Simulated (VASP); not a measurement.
# Cs2Se (P-3m1): band edges, masses and strain, part 6 of 11

The runs below take Cs2Se at its given cell and follow the band edges through several levels. The start is a computed cell from the Materials Project.

VASP 6.6.1, plane waves and PAW; the level of theory is named at each step.

So far, least gap on mesh and path (eV): step 3 (bands on a dense mesh, LDA) 1.07; step 5 (bands with spin-orbit coupling, LDA, spin-orbit coupling) 1.03; step 8 (bands on the mesh of the strain series, LDA) 1.07.

## (9) Strained cell, atoms relaxed, strain hydrostatic -0.5 %

Level of this step: LDA; plane waves and PAW (Cs_sv, Se) (VASP).

Strain can move atoms inside the cell where symmetry leaves them free, so a relaxation comes before the gap is read.

Contents of INCAR:

```
SYSTEM = Cs2Se
PREC = Accurate
ENCUT = 400
EDIFF = 1E-06
NELM = 100
ISMEAR = 0
SIGMA = 0.02
LREAL = .FALSE.
ALGO = Normal
GGA = CA
NBANDS = 18
LORBIT = 11
LWAVE = .FALSE.
LCHARG = .FALSE.
KPAR = 4
IBRION = 2
NSW = 30
ISIF = 2
EDIFFG = -0.003
```

Contents of POSCAR:

```
Cs2Se
1.0
    5.4774818794      0.0000000000      0.0000000000
   -2.7387409397      4.7436384568      0.0000000000
    0.0000000000      0.0000000000      6.5932819300
Cs Se
2 1
Direct
    0.6666666670      0.3333333330      0.7857068537
    0.3333333330      0.6666666670      0.2142931463
    0.0000000000      0.0000000000      0.0000000000
```

Contents of KPOINTS:

```
Automatic mesh
0
Gamma
6 6 4
0 0 0
```

The projector-augmented-wave data sets are Cs_sv and Se (LDA family, release 64).

Started as:

```sh
> mpirun -np 4 vasp_std
```

The log of the run:

```text
[... set-up lines as in an earlier step ...]
 entering main loop
       N       E                     dE             d eps       ncg     rms          rms(c)
DAV:   1     0.140210393467E+03    0.14021E+03   -0.80315E+03   864   0.858E+02
DAV:   2     0.289333721592E+01   -0.13732E+03   -0.13430E+03  1134   0.175E+02
DAV:   3    -0.108391674303E+02   -0.13733E+02   -0.13715E+02   948   0.603E+01
DAV:   4    -0.110276631330E+02   -0.18850E+00   -0.18845E+00  1236   0.859E+00
DAV:   5    -0.110289614748E+02   -0.12983E-02   -0.12983E-02  1082   0.657E-01    0.377E+00
DAV:   6    -0.939876678929E+01    0.16302E+01   -0.37931E+00   914   0.596E+00    0.197E+00
DAV:   7    -0.913514360901E+01    0.26362E+00   -0.14277E+00  1080   0.379E+00    0.115E+00
DAV:   8    -0.911690634003E+01    0.18237E-01   -0.20459E-01   972   0.166E+00    0.382E-01
DAV:   9    -0.911013006015E+01    0.67763E-02   -0.26094E-01  1010   0.163E+00    0.428E-01
DAV:  10    -0.910393082714E+01    0.61992E-02   -0.21783E-02   930   0.597E-01    0.161E-01
DAV:  11    -0.910371613841E+01    0.21469E-03   -0.22919E-02   952   0.416E-01    0.807E-02
DAV:  12    -0.910325645509E+01    0.45968E-03   -0.35214E-03   942   0.218E-01    0.155E-02
DAV:  13    -0.910327760513E+01   -0.21150E-04   -0.27839E-04  1072   0.620E-02    0.100E-02
DAV:  14    -0.910327584378E+01    0.17613E-05   -0.13178E-05  1122   0.154E-02    0.357E-03
DAV:  15    -0.910327544284E+01    0.40094E-06   -0.28483E-06   790   0.604E-03
   1 F= -.91032754E+01 E0= -.91032754E+01  d E =-.910328E+01
 curvature:   0.00 expect dE= 0.000E+00 dE for cont linesearch  0.000E+00
 trial: gam= 0.00000 g(F)=  0.149E-03 g(S)=  0.000E+00 ort = 0.000E+00 (trialstep = 0.100E+01)
 search vector abs. value=  0.149E-03
 bond charge predicted
       N       E                     dE             d eps       ncg     rms          rms(c)
DAV:   1    -0.910339442332E+01   -0.11858E-03   -0.11711E-02   888   0.522E-01    0.137E-02
DAV:   2    -0.910342094753E+01   -0.26524E-04   -0.29047E-04   924   0.894E-02    0.659E-03
DAV:   3    -0.910342022744E+01    0.72009E-06   -0.20516E-06  1140   0.921E-03
   2 F= -.91034202E+01 E0= -.91034202E+01  d E =-.144785E-03
[...]
3 F= -.91037969E+01 E0= -.91037969E+01  d E =-.521505E-03
[...]
4 F= -.91042960E+01 E0= -.91042960E+01  d E =-.102052E-02
[...]
5 F= -.91042520E+01 E0= -.91042520E+01  d E =-.976551E-03
 curvature:   1.96 expect dE= 0.555E-04 dE for cont linesearch  0.555E-04
 ZBRENT: bracketing found
 ZBRENT: interpolating
 opt :  15.4527  next Energy=    -9.104443 (dE=-0.117E-02)
 bond charge predicted
       N       E                     dE             d eps       ncg     rms          rms(c)
DAV:   1    -0.910336134990E+01    0.89050E-03   -0.50201E-01   864   0.341E+00    0.894E-02
DAV:   2    -0.910450348752E+01   -0.11421E-02   -0.12486E-02   900   0.586E-01    0.435E-02
DAV:   3    -0.910447079080E+01    0.32697E-04   -0.88839E-05  1168   0.602E-02    0.304E-02
DAV:   4    -0.910444719365E+01    0.23597E-04   -0.10678E-04   938   0.560E-02    0.926E-03
DAV:   5    -0.910444845363E+01   -0.12600E-05   -0.14081E-05   984   0.192E-02    0.486E-03
DAV:   6    -0.910444849830E+01   -0.44669E-07   -0.95893E-07   776   0.569E-03
   6 F= -.91044485E+01 E0= -.91044485E+01  d E =-.117306E-02
 curvature:  -5.21 expect dE=-0.140E-06 dE for cont linesearch -0.140E-06
 trial: gam=-0.01325 g(F)=  0.269E-07 g(S)=  0.000E+00 ort = 0.200E-05 (trialstep = 0.389E+01)
 search vector abs. value=  0.105E-09
 reached required accuracy - stopping structural energy minimisation
```

The job ended after 30 s (4 MPI ranks of Intel Xeon Platinum 8488C (Sapphire Rapids), shared host; peak memory 0.83 GiB).

Parts of OUTCAR (step 9):

```text
   ENCUT  =  400.0 eV  29.40 Ry    5.42 a.u.   8.93  8.93 10.75*2*pi/ulx,y,z

   NELECT =      24.0000    total number of electrons

 E-fermi :   0.1649

 k-point     1 :       0.0000    0.0000    0.0000
  band No.  band energies     occupation
    ...
      8      -8.1090      2.00000
      9      -8.1003      2.00000
     10      -0.5598      2.00000
     11      -0.3972      2.00000
     12      -0.3972      2.00000
     13       1.1081      0.00000
     14       3.7648      0.00000
     15       4.3037      0.00000
     16       4.3037      0.00000
     17       4.8821      0.00000
    ...

  Total       -0.8117366     -0.8117366     -0.3888911      0.0000000      0.0000000     -0.0000000
  in kB       -7.5915686     -7.5915686     -3.6370093      0.0000000      0.0000000     -0.0000000
  external PRESSURE =      -6.2733822 kB  Pullay stress =       0.0000000 kB

 POSITION                                       TOTAL-FORCE (eV/Angst)
 -----------------------------------------------------------------------------------
      2.73874      1.58121      5.15110         0.000000      0.000000     -0.000528
     -0.00000      3.16243      1.44218        -0.000000      0.000000      0.000528
      0.00000      0.00000      0.00000         0.000000      0.000000      0.000000
 -----------------------------------------------------------------------------------
    total drift:                               -0.000000      0.000000      0.000000

  FREE ENERGIE OF THE ION-ELECTRON SYSTEM (eV)
  ---------------------------------------------------
  free  energy   TOTEN  =        -9.1044484983 eV

  energy  without entropy=       -9.1044484983  energy(sigma->0) =       -9.10444850

[... 5 parts as in an earlier step ...]

[... 12 further parts left out ...]
```

CONTCAR:

```
Cs2Se
   1.00000000000000
     5.4774818794000000    0.0000000000000000    0.0000000000000000
    -2.7387409397000000    4.7436384568000003    0.0000000000000000
     0.0000000000000000    0.0000000000000000    6.5932819299999998
  Cs              Se
     2     1
Direct
     0.6666666670000012    0.3333333329999988    0.7812653765818973
     0.3333333329999988    0.6666666670000012    0.2187346234181027
     0.0000000000000000    0.0000000000000000    0.0000000000000000
```

Step by step:

| step | energy less that of the first step (eV) | largest force (eV/Å) |
| --- | --- | --- |
| 1 | 0.0000 | 0.0393 |
| 2 | -0.0001 | 0.0366 |
| 3 | -0.0005 | 0.0294 |
| 4 | -0.0010 | 0.0143 |
| 5 | -0.0010 | 0.0171 |
| 6 | -0.0012 | 0.0005 |

The atoms that moved most (Å):

| atom | dx | dy | dz | length |
| --- | --- | --- | --- | --- |
| Cs1 | 0.000 | 0.000 | -0.029 | 0.029 |
| Cs2 | 0.000 | 0.000 | 0.029 | 0.029 |

The relaxed structure:

```
Cs Se
1.0
     5.47748    0.00000    0.00000
    -2.73874    4.74364    0.00000
     0.00000    0.00000    6.59328
Cs Se
2 1
Direct
  0.66667 0.33333 0.78127
  0.33333 0.66667 0.21873
  0.00000 0.00000 0.00000
```

This step gave:

```yaml
scf_cycles: 41
bands: 18
free_energy_toten: -9.104 eV
fermi_energy: 0.1649 eV
pressure: -0.6273 GPa
gap_on_the_k_mesh: 1.078 eV
least_direct_gap_on_the_k_mesh: 1.505 eV
```

The relaxation ends 0.4 meV an atom lower, with a largest force of 5.3e-4 eV/Å.

## (10) Bands of the strained cell, strain hydrostatic -0.5 %

The gap is read at the strained, relaxed geometry.

Changes to INCAR since step 9:

```diff
@@ -10,3 +10,3 @@
 GGA = CA
-NBANDS = 18
+NBANDS = 25
 LORBIT = 11
@@ -15,5 +15,2 @@
 KPAR = 4
-IBRION = 2
-NSW = 30
 ISIF = 2
-EDIFFG = -0.003
```

Contents of POSCAR:

```
Cs2Se
1.0
    5.4774818794      0.0000000000      0.0000000000
   -2.7387409397      4.7436384568      0.0000000000
    0.0000000000      0.0000000000      6.5932819300
Cs Se
2 1
Direct
    0.6666666670      0.3333333330      0.7812653766
    0.3333333330      0.6666666670      0.2187346234
    0.0000000000      0.0000000000      0.0000000000
```

KPOINTS is that of step 9.

Contents of KPOINTS_OPT:

```
Line mode
16
Line-mode
Reciprocal
  0.00000000   0.00000000   0.00000000 GAMMA
  0.50000000   0.00000000   0.00000000 M

  0.50000000   0.00000000   0.00000000 M
  0.33333333   0.33333333   0.00000000 K

  0.33333333   0.33333333   0.00000000 K
  0.00000000   0.00000000   0.00000000 GAMMA

  0.00000000   0.00000000   0.00000000 GAMMA
  0.00000000   0.00000000   0.50000000 A

  0.00000000   0.00000000   0.50000000 A
  0.50000000   0.00000000   0.50000000 L

  0.50000000   0.00000000   0.50000000 L
  0.33333333   0.33333333   0.50000000 H

  0.33333333   0.33333333   0.50000000 H
  0.00000000   0.00000000   0.50000000 A

  0.50000000   0.00000000   0.50000000 L
  0.50000000   0.00000000   0.00000000 M

  0.33333333   0.33333333   0.00000000 K
  0.33333333   0.33333333   0.50000000 H
```

Started as:

```sh
> mpirun -np 4 vasp_std
```

The log of the run:

```text
[... set-up lines as in an earlier step ...]
 entering main loop
       N       E                     dE             d eps       ncg     rms          rms(c)
DAV:   1     0.128976254012E+03    0.12898E+03   -0.76649E+03  1200   0.615E+02
DAV:   2     0.186827667769E+01   -0.12711E+03   -0.12165E+03  1580   0.136E+02
DAV:   3    -0.108515395981E+02   -0.12720E+02   -0.12676E+02  1561   0.449E+01
DAV:   4    -0.110136989432E+02   -0.16216E+00   -0.16211E+00  1478   0.593E+00
DAV:   5    -0.110150342218E+02   -0.13353E-02   -0.13352E-02  1577   0.543E-01    0.375E+00
DAV:   6    -0.939230909765E+01    0.16227E+01   -0.24769E+00  1332   0.425E+00    0.189E+00
DAV:   7    -0.913855108296E+01    0.25376E+00   -0.11058E+00  1477   0.275E+00    0.118E+00
DAV:   8    -0.912587115260E+01    0.12680E-01   -0.22659E-01  1425   0.136E+00    0.488E-01
DAV:   9    -0.911629523723E+01    0.95759E-02   -0.27538E-01  1402   0.139E+00    0.488E-01
DAV:  10    -0.910773107098E+01    0.85642E-02   -0.23408E-02  1333   0.487E-01    0.232E-01
DAV:  11    -0.910492154559E+01    0.28095E-02   -0.32428E-02  1380   0.438E-01    0.855E-02
DAV:  12    -0.910444675362E+01    0.47479E-03   -0.46886E-03  1329   0.225E-01    0.424E-02
DAV:  13    -0.910445102850E+01   -0.42749E-05   -0.15165E-04  1448   0.410E-02    0.151E-02
DAV:  14    -0.910444927664E+01    0.17519E-05   -0.63515E-06  1440   0.105E-02    0.637E-03
DAV:  15    -0.910444840214E+01    0.87450E-06   -0.81161E-06  1486   0.736E-03
   1 F= -.91044484E+01 E0= -.91044484E+01  d E =-.185520E-31
 Start KPOINTS_OPT (optional k-point list driver)
k-point batch [1-24\144]
       N       E                     dE             ncg
DAV:   1    -0.179776612160E+04   -0.91244E+04     1200
DAV:   2    -0.468247346099E+04   -0.28847E+04     1518
DAV:   3    -0.496846569339E+04   -0.28599E+03     1585
DAV:   4    -0.497211187603E+04   -0.36462E+01     1464
DAV:   5    -0.497214296581E+04   -0.31090E-01     1595
DAV:   6    -0.497214334780E+04   -0.38200E-03     1472
DAV:   7    -0.497214335359E+04   -0.57872E-05     1574
DAV:   8    -0.497214335368E+04   -0.87000E-07     1112
[...]
k-point batch [121-144\144]
       N       E                     dE             ncg
DAV:   1    -0.181761758240E+04   -0.14665E+05     1200
DAV:   2    -0.467296537779E+04   -0.28553E+04     1518
DAV:   3    -0.495879271405E+04   -0.28583E+03     1579
DAV:   4    -0.496237003753E+04   -0.35773E+01     1432
DAV:   5    -0.496240070332E+04   -0.30666E-01     1570
DAV:   6    -0.496240109284E+04   -0.38952E-03     1482
DAV:   7    -0.496240109910E+04   -0.62604E-05     1543
DAV:   8    -0.496240109920E+04   -0.96834E-07     1141
```

Run time: 47 s. Hardware: 4 MPI ranks; peak memory 1 GiB.

OUTCAR, selected parts (step 10):

```text
   NELECT =      24.0000    total number of electrons

 E-fermi :   0.1919

 k-point     1 :       0.0000    0.0000    0.0000
  band No.  band energies     occupation
    ...
      8      -8.1091      2.00000
      9      -8.1005      2.00000
     10      -0.5593      2.00000
     11      -0.3968      2.00000
     12      -0.3968      2.00000
     13       1.1083      0.00000
     14       3.7652      0.00000
     15       4.3037      0.00000
     16       4.3037      0.00000
     17       4.8822      0.00000
    ...

  Total       -0.8136880     -0.8136880     -0.3905268      0.0000000      0.0000000      0.0000000
  in kB       -7.6098184     -7.6098184     -3.6523063      0.0000000      0.0000000      0.0000000
  external PRESSURE =      -6.2906477 kB  Pullay stress =       0.0000000 kB

 POSITION                                       TOTAL-FORCE (eV/Angst)
 -----------------------------------------------------------------------------------
      2.73874      1.58121      5.15110        -0.000000      0.000000     -0.000281
     -0.00000      3.16243      1.44218         0.000000     -0.000000      0.000281
      0.00000      0.00000      0.00000         0.000000      0.000000      0.000000
 -----------------------------------------------------------------------------------
    total drift:                                0.000000     -0.000000     -0.000000

  FREE ENERGIE OF THE ION-ELECTRON SYSTEM (eV)
  ---------------------------------------------------
  free  energy   TOTEN  =        -9.1044484021 eV

  energy  without entropy=       -9.1044484021  energy(sigma->0) =       -9.10444840

[... 7 parts as in an earlier step ...]

[... 10 further parts left out ...]
```

This step gave:

```yaml
scf_cycles: 15
bands: 25
fermi_energy: 0.1919 eV
pressure: -0.6291 GPa
least_gap_on_mesh_and_path: 1.077 eV
least_direct_gap_on_mesh_and_path: 1.505 eV
```

The electronic bands at the labelled points (eV, zero at the valence-band top; v1 is the highest filled band, c1 the lowest empty one):

| point | v4 | v3 | v2 | v1 | c1 | c2 | c3 | c4 |
| --- | --- | --- | --- | --- | --- | --- | --- | --- |
| Γ | -8.13 | -0.59 | -0.43 | -0.43 | 1.08 | 3.73 | 4.27 | 4.27 |
| 0.47 of the way | -8.02 | -0.63 | -0.34 | -0.31 | 1.86 | 2.99 | 3.68 | 4.21 |
| M | -8.00 | -0.62 | -0.17 | 0.00 | 2.60 | 2.83 | 2.84 | 4.38 |
| 0.47 of the way | -8.01 | -0.50 | -0.18 | -0.02 | 2.60 | 2.73 | 2.80 | 4.46 |
| K | -8.01 | -0.26 | -0.26 | -0.06 | 2.62 | 2.62 | 2.70 | 4.90 |
| 0.47 of the way | -8.00 | -0.57 | -0.37 | -0.15 | 2.18 | 2.84 | 3.30 | 4.37 |
| Γ | -8.13 | -0.59 | -0.43 | -0.43 | 1.08 | 3.73 | 4.27 | 4.27 |
| 0.47 of the way | -8.16 | -0.69 | -0.45 | -0.45 | 1.54 | 3.85 | 3.97 | 3.97 |
| A | -8.18 | -0.79 | -0.47 | -0.47 | 2.68 | 3.11 | 3.71 | 3.71 |
| 0.47 of the way | -8.06 | -0.64 | -0.36 | -0.32 | 2.62 | 3.36 | 3.88 | 4.02 |
| L | -7.92 | -0.63 | -0.14 | -0.06 | 2.77 | 3.21 | 3.74 | 4.48 |
| 0.47 of the way | -7.93 | -0.53 | -0.21 | -0.10 | 2.95 | 3.27 | 3.88 | 3.91 |
| H | -7.94 | -0.31 | -0.31 | -0.19 | 3.27 | 3.27 | 3.68 | 4.30 |
| 0.47 of the way | -8.01 | -0.54 | -0.42 | -0.18 | 2.69 | 3.39 | 3.73 | 4.23 |
| A | -8.18 | -0.79 | -0.47 | -0.47 | 2.68 | 3.11 | 3.71 | 3.71 |
| jump to L | -7.92 | -0.63 | -0.14 | -0.06 | 2.77 | 3.21 | 3.74 | 4.48 |
| 0.47 of the way | -7.96 | -0.62 | -0.15 | -0.04 | 2.75 | 2.94 | 3.24 | 4.45 |
| M | -8.00 | -0.62 | -0.17 | 0.00 | 2.60 | 2.83 | 2.84 | 4.38 |
| jump to K | -8.01 | -0.26 | -0.26 | -0.06 | 2.62 | 2.62 | 2.70 | 4.90 |
| 0.53 of the way | -7.97 | -0.29 | -0.29 | -0.14 | 2.90 | 2.90 | 3.13 | 4.64 |
| H | -7.94 | -0.31 | -0.31 | -0.19 | 3.27 | 3.27 | 3.68 | 4.30 |

Of the projections kept (Cs, Se), the largest for each band there; the rest of the weight can lie on other orbitals:

| point | v4 | v3 | v2 | v1 | c1 | c2 | c3 | c4 |
| --- | --- | --- | --- | --- | --- | --- | --- | --- |
| Γ | Cs 1.00 | Se 0.93 | Se 0.89 | Se 0.89 | Cs 0.69 | Se 0.54 | Cs 0.94 | Cs 0.94 |
| M | Cs 0.87 | Se 0.88 | Se 0.86 | Se 0.89 | Cs 0.97 | Cs 0.60 | Cs 0.91 | Cs 0.92 |
| K | Cs 0.85 | Se 0.85 | Se 0.85 | Se 0.91 | Cs 0.87 | Cs 0.87 | Cs 0.95 | Cs 0.97 |
| Γ | Cs 1.00 | Se 0.93 | Se 0.89 | Se 0.89 | Cs 0.69 | Se 0.54 | Cs 0.94 | Cs 0.94 |
| A | Cs 1.00 | Se 0.91 | Se 0.89 | Se 0.89 | Se 0.54 | Cs 0.64 | Cs 0.94 | Cs 0.94 |
| L | Cs 0.90 | Se 0.88 | Se 0.86 | Se 0.87 | Cs 0.93 | Cs 0.75 | Cs 0.94 | Cs 0.50 |

For the least gap on mesh and path, step 8 gave 1.07 eV; this run, with strain hydrostatic -0.5 %, gives 1.08 eV.

## (11) Strained cell, atoms relaxed, strain hydrostatic 0.5 %

Changes to INCAR since step 10:

```diff
@@ -10,3 +10,3 @@
 GGA = CA
-NBANDS = 25
+NBANDS = 18
 LORBIT = 11
@@ -15,2 +15,5 @@
 KPAR = 4
+IBRION = 2
+NSW = 30
 ISIF = 2
+EDIFFG = -0.003
```

Contents of POSCAR:

```
Cs2Se
1.0
    5.5325319486      0.0000000000      0.0000000000
   -2.7662659743      4.7913132152      0.0000000000
    0.0000000000      0.0000000000      6.6595460700
Cs Se
2 1
Direct
    0.6666666670      0.3333333330      0.7857068537
    0.3333333330      0.6666666670      0.2142931463
    0.0000000000      0.0000000000      0.0000000000
```

KPOINTS is that of step 10.

Started as:

```sh
> mpirun -np 4 vasp_std
```

The log of the run:

```text
[... set-up lines as in an earlier step ...]
 entering main loop
       N       E                     dE             d eps       ncg     rms          rms(c)
DAV:   1     0.140485181928E+03    0.14049E+03   -0.79268E+03   864   0.852E+02
DAV:   2     0.305925233969E+01   -0.13743E+03   -0.13300E+03  1142   0.172E+02
DAV:   3    -0.108284178983E+02   -0.13888E+02   -0.13871E+02   956   0.604E+01
DAV:   4    -0.110214653746E+02   -0.19305E+00   -0.19300E+00  1246   0.864E+00
[...]
DAV:  12    -0.908259946566E+01    0.43940E-03   -0.35233E-03   940   0.207E-01    0.114E-02
DAV:  13    -0.908262306582E+01   -0.23600E-04   -0.21806E-04  1064   0.596E-02    0.105E-02
DAV:  14    -0.908262345459E+01   -0.38878E-06   -0.37212E-06  1146   0.981E-03
   1 F= -.90826235E+01 E0= -.90826235E+01  d E =-.908262E+01
[... from here on, the cycles between the ionic steps are left out ...]
   2 F= -.90827126E+01 E0= -.90827126E+01  d E =-.891013E-04
   3 F= -.90829490E+01 E0= -.90829490E+01  d E =-.325568E-03
   4 F= -.90832705E+01 E0= -.90832705E+01  d E =-.647075E-03
   5 F= -.90833308E+01 E0= -.90833308E+01  d E =-.707367E-03
   6 F= -.90834050E+01 E0= -.90834050E+01  d E =-.781521E-03
[...]
reached required accuracy - stopping structural energy minimisation
```

It took 30 s on 4 MPI ranks; peak memory 0.82 GiB; 99 s of CPU time.

OUTCAR, selected parts (step 11):

```text
  Total       -0.9681571     -0.9681571     -0.3456819      0.0000000      0.0000000     -0.0000000
  in kB       -8.7868515     -8.7868515     -3.1373580      0.0000000      0.0000000     -0.0000000
  external PRESSURE =      -6.9036870 kB  Pullay stress =       0.0000000 kB

 POSITION                                       TOTAL-FORCE (eV/Angst)
 -----------------------------------------------------------------------------------
      2.76627      1.59710      5.25716         0.000000      0.000000      0.000351
     -0.00000      3.19421      1.40239        -0.000000     -0.000000     -0.000351
      0.00000      0.00000      0.00000         0.000000      0.000000      0.000000
 -----------------------------------------------------------------------------------
    total drift:                               -0.000000      0.000000     -0.000000

  FREE ENERGIE OF THE ION-ELECTRON SYSTEM (eV)
  ---------------------------------------------------
  free  energy   TOTEN  =        -9.0834049756 eV

  energy  without entropy=       -9.0834049756  energy(sigma->0) =       -9.08340498

[... 2 parts as in an earlier step ...]

[... 2 further parts left out ...]
[key lines of the parts left out:]
E-fermi :   0.0382
```

The steps of the relaxation:

| step | energy less that of the first step (eV) | largest force (eV/Å) |
| --- | --- | --- |
| 1 | 0.0000 | 0.0309 |
| 2 | -0.0001 | 0.0296 |
| 3 | -0.0003 | 0.0235 |
| 4 | -0.0006 | 0.0122 |
| 5 | -0.0007 | 0.0101 |
| 6 | -0.0008 | 0.0004 |

The atoms that moved most (Å):

| atom | dx | dy | dz | length |
| --- | --- | --- | --- | --- |
| Cs2 | 0.000 | 0.000 | -0.025 | 0.025 |
| Cs1 | 0.000 | 0.000 | 0.025 | 0.025 |

Final coordinates:

```xyz
3
Lattice="5.5325 0.0000 0.0000 -2.7663 4.7913 0.0000 0.0000 0.0000 6.6595" Properties=species:S:1:pos:R:3 pbc="T T T"
Cs    2.7663    1.5971    5.2572
Cs    0.0000    3.1942    1.4024
Se    0.0000    0.0000    0.0000
```

The relaxation ends 0.3 meV an atom lower, with a largest force of 3.5e-4 eV/Å.

[end of part 6 of 11]

[Lines on the potential files, build, host, timing and source positions are cut from VASP's logs without a mark.]

[Logs are printed without paths, hosts, clocks, repeated set-up lines and the standing remarks that a program may print on its own settings, such as how far it seeks lower states.]

[Hosts, paths, dates, database ids (printed as entryN), source tags and the programs' standing remarks are cut or masked in the printed files.]

[In band tables of VASP the shares of atoms and orbitals are scaled to a sum of 1 inside the atoms' spheres.]

[Gaps and slopes under strain along one axis are those of the sampled path and mesh points; where strain splits equal valleys, another of them can be the edge.]
